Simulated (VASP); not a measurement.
## SnS2 (Berndtite-2T): structure and properties in VASP

What structure and properties does PBE + D3(BJ) give SnS2 (Berndtite-2T), and how near are they to the measured ones? The steps: full relaxation (PBE + D3(BJ)), density, ELF and potential (PBE + D3(BJ)), bands along the symmetry lines (PBE + D3(BJ)), density of states (PBE + D3(BJ)), zone-centre phonons (PBE + D3(BJ)), elastic constants (PBE + D3(BJ)) and band structure (PBE + D3(BJ)), changed input. The start is a cell from a database of measured crystal structures.

Main program and level: VASP 6.6.1; PBE with D3(BJ); plane waves and PAW (Sn_d, S).

Experimental background.

For SnS2, 1T layered (bulk crystal), “Stress-Tuned Optical Transitions in Layered 1T-MX2 (M=Hf, Zr, Sn; X=S, Se) Crystals” (2022, pmc:9565717) quotes earlier work: lattice constant a (a, quoted experimental value) 3.65 Å [Literature value; measurement temperature not stated.]; lattice constant c (c, quoted experimental value) 5.9 Å [Literature value; measurement temperature not stated.].

For SnS2, 2H (1T-MoS2-type, octahedral Sn) (bulk crystal, earlier literature), “Low-Frequency Raman Spectroscopy of Few-Layer 2H-SnS2” (2018, pmc:6033902) quotes earlier work: Raman mode (Eg) 205.5 cm⁻¹ [literature value quoted in the introduction]; Raman mode (A1g) 315 cm⁻¹ [literature value quoted in the introduction].

“Out-of-plane longitudinal sound velocity in SnS2 determined via broadband time-domain Brillouin scattering” (2022, arxiv:2207.06488) reports for SnS2, 2H (also labelled 1T), trigonal berndtite, by rho*v_L^2 from time-domain Brillouin scattering velocity, density 4.46 g/cm3 (commercial single crystal, 295 K): elastic constant C33 (C33) 39 ± 3 GPa [derived as density times measured velocity squared, with density 4.46 g/cm3 and …].

The database entry behind the starting cell differs from later determinations by our own check (c about 0.5 % short), so it need not match the best structure at ambient conditions.

## (1) Set-up

Before any relaxation, the start is as follows. The structure is trigonal, space group P-3m1 (No. 164). Conventional cell: a = 3.639 Å, b = 3.639 Å, c = 5.868 Å, α = 90.00°, β = 90.00°, γ = 120.00°. Sn has 6 S at 2.56 Å nearest. S has 3 Sn at 2.56 Å nearest. Farther neighbours and most contacts between anions are not listed.

Coordinates:

```xyz
3
Lattice="3.6390 0.0000 0.0000 -1.8195 3.1515 0.0000 0.0000 0.0000 5.8680" Properties=species:S:1:pos:R:3 pbc="T T T"
Sn    0.0000    0.0000    0.0000
S     0.0000    2.1010    1.4670
S     1.8195    1.0505    4.4010
```

## (2) Full relaxation (PBE + D3(BJ))

The start need not lie at this functional's minimum. ISIF = 3 frees volume, shape and positions, and EDIFFG sets the threshold on forces and stress at which the search stops. PBE, the usual starting point, adds the gradient of the density. A dispersion term adds the long-range attraction that semilocal functionals lack. D3 with Becke-Johnson damping keeps a finite attraction at short range.

Input file INCAR:

```
SYSTEM = SnS2
PREC = Accurate
ENCUT = 400
EDIFF = 1E-06
NELM = 100
ISMEAR = 0
SIGMA = 0.05
LREAL = .FALSE.
ALGO = Normal
GGA = PE
IVDW = 12
NBANDS = 19
LORBIT = 11
LWAVE = .FALSE.
LCHARG = .FALSE.
KPAR = 2
IBRION = 2
NSW = 60
ISIF = 3
EDIFFG = -0.01
```

Input file POSCAR:

```
SnS2
1.0
    3.6390000000      0.0000000000      0.0000000000
   -1.8195000000      3.1514664444      0.0000000000
    0.0000000000      0.0000000000      5.8680000000
Sn S
1 2
Direct
    0.0000000000      0.0000000000      0.0000000000
    0.3333333333      0.6666666667      0.2500000000
    0.6666666667      0.3333333333      0.7500000000
```

Input file KPOINTS:

```
Automatic mesh
0
Gamma
8 8 5
0 0 0
```

PAW data sets: Sn_d and S (PBE family, release 64).

The run is started by

```console
$ mpirun -np 2 vasp_std
```

Log:

```text
[banner, memory and clock lines left out]
running    2 mpi-ranks, on    1 nodes
 distrk:  each k-point on    1 cores,    2 groups
 distr:  one band on    1 cores,    1 groups

 POSCAR found type information on POSCAR SnS
 POSCAR found :  2 types and       3 ions
 LDA part: xc-table for (Slater+PW92), standard interpolation
 POSCAR, INCAR and KPOINTS ok, starting setup
 FFT: planning ... GRIDC
 FFT: planning ... GRID_SOFT
 FFT: planning ... GRID
 WAVECAR not read
 entering main loop
       N       E                     dE             d eps       ncg     rms          rms(c)
DAV:   1     0.187581910610E+03    0.18758E+03   -0.10876E+04  1543   0.140E+03
DAV:   2     0.685273356297E+01   -0.18073E+03   -0.17456E+03  1640   0.347E+02
DAV:   3    -0.129844116719E+02   -0.19837E+02   -0.19334E+02  1903   0.110E+02
DAV:   4    -0.136280486599E+02   -0.64364E+00   -0.64268E+00  1874   0.209E+01
DAV:   5    -0.136457675479E+02   -0.17719E-01   -0.17717E-01  2167   0.346E+00    0.892E+00
DAV:   6    -0.131631698470E+02    0.48260E+00   -0.99339E-01  2332   0.112E+01    0.640E+00
DAV:   7    -0.131355625985E+02    0.27607E-01   -0.30814E-01  1886   0.361E+00    0.201E+00
DAV:   8    -0.131344397814E+02    0.11228E-02   -0.28719E-02  2052   0.173E+00    0.654E-01
DAV:   9    -0.131348138802E+02   -0.37410E-03   -0.27922E-03  1779   0.403E-01    0.165E-01
DAV:  10    -0.131348104783E+02    0.34020E-05   -0.36652E-04  2009   0.139E-01    0.680E-02
DAV:  11    -0.131348624771E+02   -0.51999E-04   -0.71119E-05  1670   0.523E-02    0.178E-02
DAV:  12    -0.131348640669E+02   -0.15898E-05   -0.34376E-06  2014   0.135E-02    0.159E-02
DAV:  13    -0.131348659190E+02   -0.18521E-05   -0.35682E-06  1638   0.137E-02    0.518E-03
DAV:  14    -0.131348659303E+02   -0.11301E-07   -0.82214E-08  1081   0.216E-03
   1 F= -.14124698E+02 E0= -.14124698E+02  d E =-.141247E+02
 curvature:   0.00 expect dE= 0.000E+00 dE for cont linesearch  0.000E+00
 trial: gam= 0.00000 g(F)=  0.625E-02 g(S)=  0.244E-01 ort = 0.000E+00 (trialstep = 0.100E+01)
 search vector abs. value=  0.307E-01
 bond charge predicted
       N       E                     dE             d eps       ncg     rms          rms(c)
DAV:   1    -0.133596012295E+02   -0.22474E+00   -0.48495E+00  1942   0.343E+01    0.275E+00
DAV:   2    -0.132153420044E+02    0.14426E+00   -0.28750E-01  1996   0.815E+00    0.123E+00
DAV:   3    -0.131720874412E+02    0.43255E-01   -0.11578E-01  2005   0.508E+00    0.273E-01
DAV:   4    -0.131711215020E+02    0.96594E-03   -0.63137E-03  1595   0.697E-01    0.146E-01
DAV:   5    -0.131705131780E+02    0.60832E-03   -0.48400E-04  2337   0.243E-01    0.537E-02
DAV:   6    -0.131704648968E+02    0.48281E-04   -0.68600E-05  1683   0.960E-02    0.118E-02
DAV:   7    -0.131704630013E+02    0.18955E-05   -0.58551E-06  1963   0.283E-02    0.436E-03
DAV:   8    -0.131704643284E+02   -0.13271E-05   -0.82720E-07  1022   0.790E-03    0.136E-03
DAV:   9    -0.131704646392E+02   -0.31084E-06   -0.18229E-07   928   0.473E-03
   2 F= -.14125806E+02 E0= -.14125806E+02  d E =-.110815E-02
[...]
3 F= -.14132484E+02 E0= -.14132484E+02  d E =-.778618E-02
[...]
4 F= -.14132777E+02 E0= -.14132777E+02  d E =-.293214E-03
[...]
5 F= -.14133177E+02 E0= -.14133177E+02  d E =-.692744E-03
[...]
6 F= -.14133447E+02 E0= -.14133447E+02  d E =-.270085E-03
[...]
7 F= -.14133833E+02 E0= -.14133833E+02  d E =-.656251E-03
 curvature:  -2.39 expect dE=-0.238E-03 dE for cont linesearch -0.185E-03
 ZBRENT: increasing intervall
 opt :   4.9468  next Energy=   -14.134264 (dE=-0.109E-02)
 bond charge predicted
       N       E                     dE             d eps       ncg     rms          rms(c)
DAV:   1    -0.131542830170E+02   -0.21813E-03   -0.43805E-01  1898   0.655E+00    0.524E-01
DAV:   2    -0.131496226472E+02    0.46604E-02   -0.26388E-02  1943   0.190E+00    0.273E-01
DAV:   3    -0.131479285656E+02    0.16941E-02   -0.32397E-03  2005   0.786E-01    0.118E-01
DAV:   4    -0.131477413203E+02    0.18725E-03   -0.60290E-04  2251   0.263E-01    0.490E-02
DAV:   5    -0.131477320664E+02    0.92538E-05   -0.42356E-05  2307   0.594E-02    0.202E-02
DAV:   6    -0.131477329830E+02   -0.91660E-06   -0.47697E-06  1858   0.236E-02
   8 F= -.14134137E+02 E0= -.14134137E+02  d E =-.960495E-03
 curvature:  -5.56 expect dE=-0.155E-03 dE for cont linesearch -0.520E-06
 trial: gam= 0.25260 g(F)=  0.103E-05 g(S)=  0.269E-04 ort =-0.805E-05 (trialstep = 0.160E+01)
 search vector abs. value=  0.681E-04
 reached required accuracy - stopping structural energy minimisation
```

Elapsed: 76 s, on 2 MPI ranks of AMD EPYC 7R43, shared host; peak memory 0.28 GiB; 2.5 min of CPU time.

The logs omit lines about the potential files and the build; timing stands in the text.

Parts of OUTCAR (step 2):

```text
ion  position               nearest neighbor table
   1  0.000  0.000  0.000-   2 2.56   3 2.56   3 2.56   2 2.56   3 2.56   2 2.56
   2  0.333  0.667  0.250-   1 2.56   1 2.56   1 2.56
   3  0.667  0.333  0.750-   1 2.56   1 2.56   1 2.56

  LATTYP: Found a hexagonal cell.
 ALAT       =     3.6390000000
 C/A-ratio  =     1.6125309151

 Subroutine GETGRP returns: Found 12 space group operations
 (whereof 12 operations were pure point group operations)

The static configuration has the point symmetry D_3d.

 Found     40 irreducible k-points:

   k-points           NKPTS =     40   k-points in BZ     NKDIM =     40   number of bands    NBANDS=     19

   dimension x,y,z NGX =    24 NGY =   24 NGZ =   40
   dimension x,y,z NGXF=    48 NGYF=   48 NGZF=   80

   ENCUT  =  400.0 eV  29.40 Ry    5.42 a.u.   5.93  5.93  9.57*2*pi/ulx,y,z

   NELECT =      26.0000    total number of electrons

 k-points in reciprocal lattice and weights: Automatic mesh
   0.00000000  0.00000000  0.00000000       0.003
   0.12500000  0.00000000  0.00000000       0.019
   0.25000000  0.00000000  0.00000000       0.019
   0.37500000  0.00000000  0.00000000       0.019
   0.50000000  0.00000000  0.00000000       0.009
   0.12500000  0.12500000  0.00000000       0.019
   0.25000000  0.12500000  0.00000000       0.038
   0.37500000  0.12500000  0.00000000       0.038
   0.25000000  0.25000000  0.00000000       0.019
[...]
0.25000000  0.25000000  0.40000000       0.038
   0.37500000  0.25000000  0.40000000       0.038

 Edisp (eV)   -0.97977

 average (electrostatic) potential at core
       1-101.7505       2 -85.7097       3 -85.7097

 E-fermi :   5.1121

 k-point     1 :       0.0000    0.0000    0.0000
  band No.  band energies     occupation
    ...
      9       4.1323      2.00000
     10       4.1323      2.00000
     11       4.3696      2.00000
     12       4.3696      2.00000
     13       4.8528      2.00000
     14       6.5954      0.00000
     15       8.3892      0.00000
     16      10.1828      0.00000
     17      10.1828      0.00000
     18      13.8174      0.00000
    ...

 k-point     2 :       0.1250    0.0000    0.0000
  band No.  band energies     occupation
    ...
      9       2.8358      2.00000
     10       3.5966      2.00000
     11       3.7628      2.00000
     12       4.6027      2.00000
     13       4.8423      2.00000
     14       7.3898      0.00000
     15       9.0760      0.00000
     16       9.9285      0.00000
     17      10.4672      0.00000
     18      13.1247      0.00000
    ...

 k-point     3 :       0.2500    0.0000    0.0000
  band No.  band energies     occupation
    ...
      9       1.3389      2.00000
     10       2.6010      2.00000
     11       2.9138      2.00000
     12       4.6223      2.00000
     13       4.6255      2.00000
     14       7.3267      0.00000
     15       9.4113      0.00000
     16      10.8445      0.00000
     17      11.0018      0.00000
     18      11.9171      0.00000
    ...

 Edisp (eV)   -0.98640

  Total       0.02630     0.02630    -0.01701     0.00000    -0.00000     0.00000
  in kB       0.62347     0.62347    -0.40337     0.00000    -0.00000     0.00000
  external pressure =        0.28 kB  Pullay stress =        0.00 kB

  energy-cutoff  :      400.00
  volume of cell :       67.58
      direct lattice vectors                 reciprocal lattice vectors
     3.665685852 -0.000000000 -0.000000000     0.272800245  0.157501295 -0.000000000
    -1.832842926  3.174577070  0.000000000     0.000000000  0.315002590 -0.000000000
     0.000000000  0.000000000  5.807065940     0.000000000 -0.000000000  0.172204003

 POSITION                                       TOTAL-FORCE (eV/Angst)
 -----------------------------------------------------------------------------------
     -1.83284      3.17458      0.00000         0.000000     -0.000000      0.000000
     -0.00000      2.11638      1.47917         0.000000     -0.000000     -0.003267
      1.83284      1.05819      4.32789        -0.000000      0.000000      0.003267
 -----------------------------------------------------------------------------------
    total drift:                               -0.000000      0.000000     -0.000000

  FREE ENERGIE OF THE ION-ELECTRON SYSTEM (eV)
  ---------------------------------------------------
  free  energy   TOTEN  =       -14.1341374447 eV

  energy  without entropy=      -14.1341374447  energy(sigma->0) =      -14.13413744

 reached required accuracy - stopping structural energy minimisation

 total charge
# of ion       s       p       d       tot
------------------------------------------
    1        1.023   1.031  10.139  12.193
    2        1.367   2.332   0.000   3.699
    3        1.367   2.332   0.000   3.699
--------------------------------------------------
tot          3.757   5.695  10.139  19.590

[... 3 further parts left out ...]
```

CONTCAR:

```
SnS2
   1.00000000000000
     3.6656858516091884   -0.0000000000000000   -0.0000000000000000
    -1.8328429258045942    3.1745770698158040    0.0000000000000001
     0.0000000000000000    0.0000000000000002    5.8070659401414249
  Sn              S
     1     2
Direct
     0.0000000000000000    1.0000000000000000    0.0000000000000000
     0.3333333332999970    0.6666666667000030    0.2547193893517529
     0.6666666667000030    0.3333333332999970    0.7452806106482471
```

The gap is read on the k-mesh alone, so it is an upper bound where the band edges lie off the mesh. The run keeps the 12 symmetry operations of its start, so it cannot find a distortion of lower symmetry.

Relaxation path:

```csv
step,energy less that of the first step (eV),largest force (eV/Å),pressure (GPa),volume (Å³)
1,0.0000,0.2544,1.68,67.30
2,-0.0011,0.1851,-1.55,69.62
3,-0.0078,0.0203,-0.06,68.48
4,-0.0081,0.0287,-0.04,68.44
5,-0.0085,0.0528,-0.08,68.31
6,-0.0087,0.0434,-0.04,68.20
7,-0.0091,0.0279,-0.05,67.99
8,-0.0094,0.0033,0.03,67.58
```

```csv
"conventional cell, symmetrised",before,after,change
a (Å),3.639,3.666,+0.7 %
b (Å),3.639,3.666,+0.7 %
c (Å),5.868,5.807,-1.0 %
volume (Å³/atom),22.43,22.53,+0.4 %
```

The atoms that moved most (Å, as changes of fractional coordinates times the final cell):

```csv
atom,dx,dy,dz,length
S2,0.000,0.000,0.027,0.027
S3,0.000,0.000,-0.027,0.027
```

Final coordinates:

```xyz
3
Lattice="3.6657 0.0000 0.0000 -1.8328 3.1746 0.0000 0.0000 0.0000 5.8071" Properties=species:S:1:pos:R:3 pbc="T T T"
Sn    0.0000    0.0000    0.0000
S     0.0000    2.1164    1.4792
S     1.8328    1.0582    4.3279
```

Numbers from this step:

```
electrons                       : 26
bands                           : 19
irreducible k-points            : 40
symmetry operations             : 12
free energy (TOTEN)             : -14.13 eV
Fermi energy                    : 5.112 eV
pressure                        : 0.02812 GPa
metallic                        : no
valence top at k                : 0, 0, 0
conduction bottom at k          : 0.5, 0, 0.4
least direct gap at k           : 0, 0, 0
SCF cycles over all ionic steps : 61
gap on the k-mesh               : 1.334 eV
least direct gap on the k-mesh  : 1.743 eV
```

It ends with a largest force of 0.003 eV/Å and a pressure of 0.03 GPa. The volume lies +0.4 % from that of the database's start.

(Part 1 of 5 ends here.)

[Lines on the potential files, build, host, timing and source positions are cut from VASP's logs without a mark.]

[Logs are printed without paths, hosts, clocks, repeated set-up lines and the standing remarks that a program may print on its own settings, such as how far it seeks lower states.]

[Hosts, paths, dates, database ids (printed as entryN), source tags and the programs' standing remarks are cut or masked in the printed files.]

[A measured line is paired with the nearest computed mode of its activity, which favours agreement.]

[In band tables of VASP the shares of atoms and orbitals are scaled to a sum of 1 inside the atoms' spheres.]
